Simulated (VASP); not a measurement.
ZrSeS: equation of state with LDA

Crystal: ZrSeS.

```
Zr Se S
1.0
     3.64722    0.00000    0.00000
    -1.82361    3.15859    0.00000
     0.00000    0.00000    5.80359
Zr Se S
1 1 1
Direct
  0.00000 0.00000 0.01348
  0.66667 0.33333 0.73192
  0.33333 0.66667 0.25460
```

The cell comes from a database or a generator and needn't be the stable form of this composition.

| Quantity | Value |
| --- | --- |
| Program | VASP 6.6.1 |
| Task | equation of state |
| Functional | LDA |
| Potentials or basis | VASP PAW LDA potentials, release 64 (Zr_sv, Se, S) |
| Cutoff | 520 eV |
| k mesh | 8 × 8 × 4 |
| Occupations | gaussian, width 0.02 eV |
| Spin | no spin polarisation |
| Ladder | gaps |
| Further INCAR settings | ALGO = Normal; EDIFF = 1e-06 |

The equilibrium volume is 22.30 Å³/atom, the bulk modulus at fixed shape and positions is 99 GPa and the pressure derivative of the bulk modulus is 4.0 (rough: it moves with the points fitted).

Energy against volume, from the lowest point:
| volume (Å³/atom) | energy (meV/atom) |
| --- | --- |
| 21.395 | 12.29 |
| 21.840 | 3.09 |
| 22.286 | 0.00 |
| 22.732 | 2.47 |
| 23.177 | 9.94 |

All runs of the series together: 2.5 min on 1 thread of Intel(R) Xeon(R) Platinum 8259CL CPU @ 2.50GHz (Skylake/Cascade Lake), with other jobs on the host.

Caveat: the cell was scaled at fixed shape and fractional positions, which overstates the stiffness of a crystal with free parameters, most of all of layers and chains.
